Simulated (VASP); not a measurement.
Set up this calculation in VASP 6.6.1, as the native input.

```
Task                   : band structure
Functional             : PBEsol
Potentials or basis    : VASP PAW PBE potentials, release 64 (Co, Pt, O)
Cutoff                 : 520 eV
k mesh                 : 15 × 15 × 15
Occupations            : methfessel-paxton, width 0.1 eV
Spin                   : no spin polarisation
Further INCAR settings : ALGO = Fast; EDIFF = 1e-06; NBANDS = 24
```

The structure of CoPtO2 lies in POSCAR:

```
CoPtO2                                  
1.0
    1.4035184909      0.8103217800      5.9088920014
   -1.4035184909      0.8103217800      5.9088920014
    0.0000000000     -1.6206435502      5.9088920014
  Co              Pt              O             
     1     1     2
Direct
     0.5000000000000000    0.5000000000000000    0.5000000000000000
     0.0000000000000000    0.0000000000000000    0.0000000000000000
     0.8877985031883497    0.8877985031883497    0.8877985031883426
     0.1122014968116503    0.1122014968116503    0.1122014968116574
```

The cell is a database's computed one.

One way to write it, as run:

INCAR

```
SYSTEM = CoPtO2
ALGO = Fast ; EDIFF = 1E-6
ENCUT = 520 ; GGA = PS
ICORELEVEL = 1 ; ISIF = 2
ISMEAR = 1 ; KPAR = 2
LASPH = .TRUE. ; LCHARG = .FALSE.
LMAXMIX = 4 ; LREAL = .FALSE.
LWAVE = .FALSE. ; NBANDS = 24
NELM = 80 ; PREC = Accurate
SIGMA = 0.1
```

KPOINTS

```
k-points
0
G
  15 15 15
  0 0 0
```

KPOINTS_OPT

```
explicit points
188
Reciprocal
 0.0000000000  0.0000000000  0.0000000000 1
 0.0263157895  0.0000000000  0.0000000000 1
 0.0526315789  0.0000000000  0.0000000000 1
 0.0789473684  0.0000000000  0.0000000000 1
 0.1052631579  0.0000000000  0.0000000000 1
 0.1315789474  0.0000000000  0.0000000000 1
[... 180 lines left out ...]
 0.6603845015  0.6603845015  0.1792309970 1
 0.6603845015  0.3396154985  0.0000000000 1
```

Potentials or basis: VASP PAW PBE potentials, release 64 (Co, Pt, O).

Launch:

```sh
$ cat potpaw_PBE.64/Co/POTCAR potpaw_PBE.64/Pt/POTCAR potpaw_PBE.64/O/POTCAR > POTCAR
$ mpirun -np 2 vasp_std > vasp.out
```

It gave:

```
Pressure                : 0.1 GPa
Band gap along the path : none (metal or under the smearing width)
```

Caveat: the PAW data sets were made with another functional, which shifts forces and pressure a little; spin-orbit coupling is left out, which moves the levels of the heavy elements; an odd number of electrons without spin polarisation forces a metal; a magnetic or distorted state may lie lower; the run has no spin polarisation; semilocal functionals often make such compounds metallic where correlation or magnetic order opens a gap, which also shifts bond lengths.

It took 16 min on 2 MPI ranks on Intel(R) Xeon(R) Platinum 8488C (Sapphire Rapids), on a shared host, peak memory 0.72 GiB a rank.
